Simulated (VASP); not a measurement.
# AlGaN2 (P-4m2) in VASP: notebook

One crystal, AlGaN2, is run at these levels: PBE; tasks: single point.

All numbers are computed with VASP 6.6.1; they aren't measurements. Logs are shortened: lines on timing, memory, paths and dates and some standing lists are left out, and cuts for length are marked.

## Step 1: The crystal as given

The structure is tetragonal, space group P-4m2 (No. 115). The conventional cell has a = 3.141 Å, b = 3.141 Å, c = 4.424 Å, α = 90.00°, β = 90.00°, γ = 90.00°. Al (site symmetry -4m2) has 4 N at 1.89 Å as nearest neighbours. Around Ga (site symmetry -4m2) lie 4 N at 1.95 Å. Around N (site symmetry 2mm) lie 2 Al at 1.89 Å and 2 Ga at 1.95 Å.

The cell comes from a database or a generator and needn't be the stable form of this composition.

## Step 2: Single point, PBE, collinear spin, typed start (Si on a Al site (c), charge +0, atoms relaxed at the host's cell)

Contents of INCAR:

```
PREC = Accurate
ENCUT = 520
EDIFF = 1E-6
ISMEAR = 0
SIGMA = 0.01
LREAL = Auto
LASPH = True
NELM = 150
ALGO = Fast
ISIF = 2
LWAVE = False
LCHARG = False
ISPIN = 2
MAGMOM = 0.2 0 0 0 0 0 0 0 0.2 0 0.2 0 0.2 0 0 0.2
LORBIT = 11
GGA = PE
NBANDS = 70
```

Contents of KPOINTS:

```
Automatic mesh
0
Gamma
  3 3 3
```

Contents of POSCAR:

```
Al3Ga4SiN8
1.0
    3.1682734786      3.1682734786     -4.4631407452
   -3.1682734786      3.1682734786      4.4631407452
    3.1682734786     -3.1682734786      4.4631407452
Si Al Ga N
1 3 4 8
Direct
    0.5000000000      0.5000000000      0.5000000000
    0.5000000000      0.0000000000      0.0000000000
    0.0000000000     -0.0019851055      0.4980148945
    0.0000000000      0.5019851055      0.0019851055
    0.5037791984      0.5018895992      0.0018895992
    0.4962208016     -0.0018895992      0.4981104008
    0.0000000000     -0.0018895992      0.0018895992
    0.0000000000      0.5018895992      0.4981104008
    0.2624354544      0.3747876457      0.6123521914
    0.2494819698      0.8686535615      0.1191715917
    0.7375645456      0.8499167370      0.6123521914
    0.7505180302      0.3696896219      0.1191715917
    0.7375645456      0.3876478086      0.6252123543
    0.7505180302      0.8808284083      0.1313464385
    0.2494819698      0.8808284083      0.6303103781
    0.2624354544      0.3876478086      0.1500832630
```

Potentials or basis: VASP PAW PBE potentials, release 64 (Si, Al, Ga_d, N).

The run is started by

```
> cat potpaw_PBE.64/Si/POTCAR potpaw_PBE.64/Al/POTCAR potpaw_PBE.64/Ga_d/POTCAR potpaw_PBE.64/N/POTCAR > POTCAR
> mpirun -np 1 vasp_std > vasp.out
```

OUTCAR:

```text
PREC = Accurate
   ENCUT = 520
   EDIFF = 1E-6
   ISMEAR = 0
   LREAL = Auto
   LASPH = True
   NELM = 150
   ISIF = 2
   ISPIN = 2
   LORBIT = 11
   GGA = PE

 ion  position               nearest neighbor table
   1  0.500  0.500  0.500-  11 1.81  16 1.81  13 1.81   9 1.81   4 3.17   3 3.17   4 3.17   3 3.17

   2  0.500  0.000  0.000-  12 1.91  15 1.91  14 1.91  10 1.91   4 3.17   3 3.17   4 3.17   3 3.17

   3  0.000  0.998  0.498-  14 1.90  15 1.90   9 1.95  11 1.95   5 3.14   6 3.14   7 3.14   8 3.14
                             1 3.17   2 3.17   1 3.17   2 3.17
   4  0.000  0.502  0.002-  10 1.90  12 1.90  13 1.95  16 1.95   5 3.14   6 3.14   7 3.14   8 3.14
                             1 3.17   2 3.17   1 3.17   2 3.17
   5  0.504  0.502  0.002-  12 1.96  14 1.96  16 2.02   9 2.02   3 3.14   4 3.14
   6  0.496  0.998  0.498-  15 1.96  10 1.96  11 2.02  13 2.02   3 3.14   4 3.14
   7  0.000  0.998  0.002-  10 1.96  14 1.96  11 2.02  16 2.02   3 3.14   4 3.14
   8  0.000  0.502  0.498-  12 1.96  15 1.96  13 2.02   9 2.02   3 3.14   4 3.14
   9  0.262  0.375  0.612-   1 1.81   3 1.95   5 2.02   8 2.02
  10  0.249  0.869  0.119-   4 1.90   2 1.91   6 1.96   7 1.96
  11  0.738  0.850  0.612-   1 1.81   3 1.95   6 2.02   7 2.02
  12  0.751  0.370  0.119-   4 1.90   2 1.91   5 1.96   8 1.96
  13  0.738  0.388  0.625-   1 1.81   4 1.95   6 2.02   8 2.02
  14  0.751  0.881  0.131-   3 1.90   2 1.91   5 1.96   7 1.96
  15  0.249  0.881  0.630-   3 1.90   2 1.91   6 1.96   8 1.96
  16  0.262  0.388  0.150-   1 1.81   4 1.95   5 2.02   7 2.02

  LATTYP: Found a body centered tetragonal cell.
 ALAT       =     6.3365469572
 C/A-ratio  =     1.4086980734

  Lattice vectors:

 A1 = (   3.1682734786,  -3.1682734786,  -4.4631407452)
 A2 = (  -3.1682734786,   3.1682734786,  -4.4631407452)
 A3 = (   3.1682734786,   3.1682734786,   4.4631407452)

Analysis of symmetry for initial positions (statically):
=====================================================================
 Subroutine PRICEL returns:
 Original cell was already a primitive cell.

 Routine SETGRP: Setting up the symmetry group for a
 body centered tetragonal supercell.

 Subroutine GETGRP returns: Found  8 space group operations
 (whereof  2 operations were pure point group operations)
 out of a pool of 16 trial point group operations.

The static configuration has the point symmetry C_2 .
 The point group associated with its full space group is D_2d.

Analysis of symmetry for dynamics (positions and initial velocities):
=====================================================================
 Subroutine PRICEL returns:
 Original cell was already a primitive cell.

 Routine SETGRP: Setting up the symmetry group for a
 body centered tetragonal supercell.

 Subroutine GETGRP returns: Found  8 space group operations
 (whereof  2 operations were pure point group operations)
 out of a pool of 16 trial point group operations.

The dynamic configuration has the point symmetry C_2 .
 The point group associated with its full space group is D_2d.

Analysis of structural, dynamic, and magnetic symmetry:
=====================================================================
 Subroutine PRICEL returns:
 Original cell was already a primitive cell.

 Routine SETGRP: Setting up the symmetry group for a
 body centered tetragonal supercell.

 Subroutine GETGRP returns: Found  8 space group operations
 (whereof  2 operations were pure point group operations)
 out of a pool of 16 trial point group operations.

The overall configuration has the point symmetry C_2 .
 The point group associated with its full space group is D_2d.

 Subroutine INISYM returns: Found  8 space group operations
 (whereof  2 operations are pure point group operations),
 and found     1 'primitive' translations

----------------------------------------------------------------------------------------

                                     Primitive cell

  volume of cell :     179.2033

  direct lattice vectors                    reciprocal lattice vectors
     3.168273479  3.168273479 -4.463140745     0.157814659  0.157814659  0.000000000
    -3.168273479  3.168273479  4.463140745     0.000000000  0.157814659  0.112028732
     3.168273479 -3.168273479  4.463140745     0.157814659  0.000000000  0.112028732

  length of vectors
     6.324202636  6.324202636  6.324202636     0.223183632  0.193535277  0.193535277

  position of ions in fractional coordinates (direct lattice)
     0.500000000  0.500000000  0.500000000
     0.500000000  1.000000000  1.000000000
     0.000000000  0.998014895  0.498014895
     0.000000000  0.501985105  0.001985105
     0.503779198  0.501889599  0.001889599
     0.496220802  0.998110401  0.498110401
[... 8 lines left out ...]
     0.249481970  0.880828408  0.630310378
     0.262435454  0.387647809  0.150083263
[... 32 lines left out ...]
     0.000000000  0.052604886  0.037342911     0.000000000  0.333333333  0.000000000
     0.052604886  0.000000000  0.037342911     0.000000000  0.000000000  0.333333333

  Length of vectors
     0.074394544  0.064511759  0.064511759

  Shift w.r.t. Gamma in fractional coordinates (k-lattice)
     0.000000000  0.000000000  0.000000000

 Subroutine IBZKPT returns following result:
 ===========================================

 Found      6 irreducible k-points:

 Following reciprocal coordinates:
            Coordinates               Weight
  0.000000  0.000000  0.000000      1.000000
  0.333333  0.000000  0.000000      4.000000
 -0.000000  0.333333  0.000000      8.000000
  0.333333  0.333333  0.000000      8.000000
 -0.333333  0.333333  0.333333      2.000000
  0.333333 -0.333333  0.333333      4.000000
   k-points           NKPTS =      6   k-points in BZ     NKDIM =      6   number of bands    NBANDS=     70
   number of dos      NEDOS =    301   number of ions     NIONS =     16
   total plane-waves  NPLWV = 110592
   dimension x,y,z NGX =    48 NGY =   48 NGZ =   48
   dimension x,y,z NGXF=    96 NGYF=   96 NGZF=   96
   ions per type =               1   3   4   8
   NGX,Y,Z   is equivalent  to a cutoff of  12.62, 12.62, 12.62 a.u.
   NGXF,Y,Z  is equivalent  to a cutoff of  25.24, 25.24, 25.24 a.u.
 SYSTEM =  unknown system
   PREC   = accura    normal or accurate (medium, high low for compatibility)
   ISTART =      0    job   : 0-new  1-cont  2-samecut
   ICHARG =      2    charge: 1-file 2-atom 10-const
   ISPIN  =      2    spin polarized calculation?
   LNONCOLLINEAR =      F non collinear calculations
   LSORBIT =      F    spin-orbit coupling
   LASPH  =      T    aspherical Exc in radial PAW
   ENCUT  =  520.0 eV  38.22 Ry    6.18 a.u.  11.76 11.76 11.76*2*pi/ulx,y,z
   NELM   =    150;   NELMIN=  2; NELMDL= -5     # of ELM steps
   EDIFF  = 0.1E-05   stopping-criterion for ELM
   LREAL  =      T    real-space projection
   EDIFFG = 0.1E-04   stopping-criterion for IOM
   NSW    =      0    number of steps for IOM
   IBRION =     -1    ionic relax: 0-MD 1-quasi-New 2-CG
   NFREE  =      0    steps in history (QN), initial steepest desc. (CG)
   ISIF   =      2    stress and relaxation
   ISYM   =      2    0-nonsym 1-usesym 2-fastsym
   POTIM  = 0.5000    time-step for ionic-motion
   TEBEG  =    0.0;   TEEND  =   0.0 temperature during run
   PSTRESS=    0.0 pullay stress
   NELECT =     105.0000    total number of electrons
   NUPDOWN=      -1.0000    fix difference up-down
   EMIN   =  10.00;   EMAX   =-10.00  energy-range for DOS
   EFERMI =   0.00;   METHOD = LEGACY
   ISMEAR =     0;   SIGMA  =   0.01  broadening in eV -4-tet -1-fermi 0-gaus
   EFERMI_NEDOS =   21; number of points for ismear=-14 and -15
   IALGO  =     68    algorithm
   IMIX   =      4    mixing-type and parameters
     AMIX     =   0.40;   BMIX     =  1.00
     AMIX_MAG =   1.60;   BMIX_MAG =  1.00
  volume/ion in A,a.u.               =      11.20        75.58
  Fermi-wavevector in a.u.,A,eV,Ry     =   1.369901  2.588738 25.533098  1.876630
  Thomas-Fermi vector in A             =   2.495735
   LORBIT       =     11    0 simple, 1 ext, 2 COOP (PROOUT), +10 PAW based schemes
   GGA     = PE    functional components
   LHFCALC =     F    Hartree Fock is set to
   AEXX    =    0.0000 exact exchange contribution
   IVDW    =     0    specifies the selected vdW correction
   LEPSILON=     F    determine dielectric tensor
   LRPA    =     F    only Hartree local field effects (RPA)
 spin polarized calculation
 RMM-DIIS sequential band-by-band and
 Gauss-broadening in eV      SIGMA  =   0.01
  energy-cutoff  :      520.00
  volume of cell :      179.20
 maximum number of plane-waves:      4893
   NGX = 23   NGY = 23   NGZ = 23

 number of electron     105.0000017 magnetization       0.1111063

 Free energy of the ion-electron system (eV)
  ---------------------------------------------------
  ext. energy  EPLUGINS =         0.00000000
  ---------------------------------------------------
  free energy    TOTEN  =      -107.26622988 eV

  energy without entropy =     -107.26589699  energy(sigma->0) =     -107.26606343

 E-fermi :   9.4704     XC(G=0): -11.2767

 val. band max:        9.4656510653   @ k =   0.3333   0.0000   0.0000
 cond. band min:       9.5109517475   @ k =   0.3333   0.0000   0.0000
 fundamental gap:      0.0453006822
 Fermi energy:         9.4704204280

 spin component 1

 k-point     1 :       0.0000    0.0000    0.0000
  band No.  band energies     occupation
      1     -10.2933      1.00000
      2      -8.9864      1.00000
      3      -8.8549      1.00000
      4      -8.6698      1.00000
      5      -8.6698      1.00000
      6      -8.5228      1.00000
[... 391 lines left out ...]
     63      13.2228      0.00000
     64      13.4531      0.00000
 Fermi energy:         9.4704204280

 spin component 2

 k-point     1 :       0.0000    0.0000    0.0000
  band No.  band energies     occupation
      1     -10.2855      1.00000
      2      -8.9839      1.00000
      3      -8.8518      1.00000
      4      -8.6662      1.00000
      5      -8.6662      1.00000
      6      -8.5209      1.00000
[... 391 lines left out ...]
     63      13.2372      0.00000
     64      13.4687      0.00000
 [bands above 64 left out]

------------------------ aborting loop because EDIFF is reached ----------------------------------------

  FORCE on cell =-STRESS in cart. coord.  units (eV):
  Direction    XX          YY          ZZ          XY          YZ          ZX
  --------------------------------------------------------------------------------------
  -------------------------------------------------------------------------------------
  Total       -0.2428286     -0.2428286      0.6627888      0.0000000      0.0000000      0.0000000
  in kB       -2.1710238     -2.1710238      5.9257027      0.0000000      0.0000000      0.0000000
  external PRESSURE =       0.5278850 kB  Pullay stress =       0.0000000 kB

 VOLUME and BASIS-vectors are now :
 -----------------------------------------------------------------------------
  energy-cutoff  :      520.00
  volume of cell :      179.20
      direct lattice vectors                 reciprocal lattice vectors
     3.168273479  3.168273479 -4.463140745     0.157814659  0.157814659  0.000000000
    -3.168273479  3.168273479  4.463140745     0.000000000  0.157814659  0.112028732
     3.168273479 -3.168273479  4.463140745     0.157814659  0.000000000  0.112028732

 POSITION                                       TOTAL-FORCE (eV/Angst)
 -----------------------------------------------------------------------------------
      1.58414      1.58414      2.23157        -0.000000      0.000000      0.000000
      1.58414      1.58414     -2.23157        -0.000000      0.000000      0.000000
     -1.58414      1.58414      6.67699        -0.000000      0.000000     -0.012465
     -1.58414      1.58414      2.24929        -0.000000      0.000000      0.012465
      0.01197      3.18025      0.00000         0.007511      0.007511      0.000000
     -0.01197      3.15630      4.46314        -0.007511     -0.007511     -0.000000
[... 8 lines left out ...]
     -0.00328      1.58414      5.63095         0.012204     -0.000000      0.032018
      0.07880      1.58414      1.22868        -0.010361      0.000000      0.023449
 -----------------------------------------------------------------------------------
    total drift:                               -0.000003      0.000004      0.000000

  FREE ENERGIE OF THE ION-ELECTRON SYSTEM (eV)
  ---------------------------------------------------
  free  energy   TOTEN  =      -107.2662298800 eV

  energy  without entropy=     -107.2658969881  energy(sigma->0) =     -107.26606343

 total charge

# of ion       s       p       d       tot
------------------------------------------
    1        0.686   0.894   0.000   1.581
    2        0.366   0.426   0.000   0.792
    3        0.365   0.415   0.000   0.780
    4        0.365   0.415   0.000   0.780
    5        0.787   0.847  10.149  11.783
    6        0.787   0.847  10.149  11.783
[... 8 lines left out ...]
   15        1.232   2.557   0.000   3.789
   16        1.248   2.527   0.000   3.775
--------------------------------------------------
tot         14.849  25.875  40.597  81.321

 magnetization (x)

# of ion       s       p       d       tot
------------------------------------------
    1        0.001   0.007   0.000   0.008
    2        0.000   0.001   0.000   0.001
    3       -0.000   0.001   0.000   0.001
    4       -0.000   0.001   0.000   0.001
    5        0.000   0.003   0.001   0.005
    6        0.000   0.003   0.001   0.005
[... 8 lines left out ...]
   15        0.000   0.000   0.000   0.001
   16        0.002  -0.000   0.000   0.002
--------------------------------------------------
tot          0.012   0.024   0.003   0.039
```

Wall time 2.9 min (1 thread of Intel Xeon 6975P-C (Granite Rapids), shared host); peak memory 0.46 GiB.

Results:

* Free energy: -107.2662 eV
* Pressure: 0.1 GPa
* Largest force: 0.034 eV/Å
* Band gap on the k mesh: none (metal or under the smearing width)
* Net moment: 0.11 μB per cell
* Valence electrons inside the program's atomic spheres: Si 1.58; Al 0.79, 0.78; Ga 11.78; N 3.77, 3.79

Forces in eV/Å, atoms in the order of the input:
```
Si   0.000  0.000  0.000
Al   0.000  0.000  0.000
Al   0.000  0.000 -0.012
Al   0.000  0.000  0.012
Ga   0.008  0.008  0.000
Ga  -0.008 -0.008  0.000
Ga   0.008 -0.008  0.000
Ga  -0.008  0.008  0.000
N    0.000 -0.010 -0.023
N    0.000  0.012 -0.032
N    0.000  0.010 -0.023
N    0.000 -0.012 -0.032
N    0.010  0.000  0.023
N   -0.012  0.000  0.032
N    0.012  0.000  0.032
N   -0.010  0.000  0.023
```

Stress tensor (GPa, compression positive):
```
-0.22  0.00  0.00
 0.00 -0.22  0.00
 0.00  0.00  0.59
```

Levels at points of the mesh, in eV from the Fermi level:
Spin up:
```csv
k point,band 49,band 50,band 51,band 52,band 53,band 54,band 55,band 56
"(0.00, 0.00, 0.00)",-4.57,-4.42,-4.12,-4.12,-1.72,-0.99,-0.99,-0.57
```
Spin down:
```
           k point  band 48  band 49  band 50  band 51  band 52  band 53  band 54  band 55  band 56  band 57
(0.00, 0.00, 0.00)    -4.60    -4.56    -4.42    -4.12    -4.12    -1.68    -0.95    -0.95    -0.53     0.83
```

Caveat: the k mesh is coarse (spacing up to 0.47 Å⁻¹), so the values aren't converged.

[end of part 1 of 2]
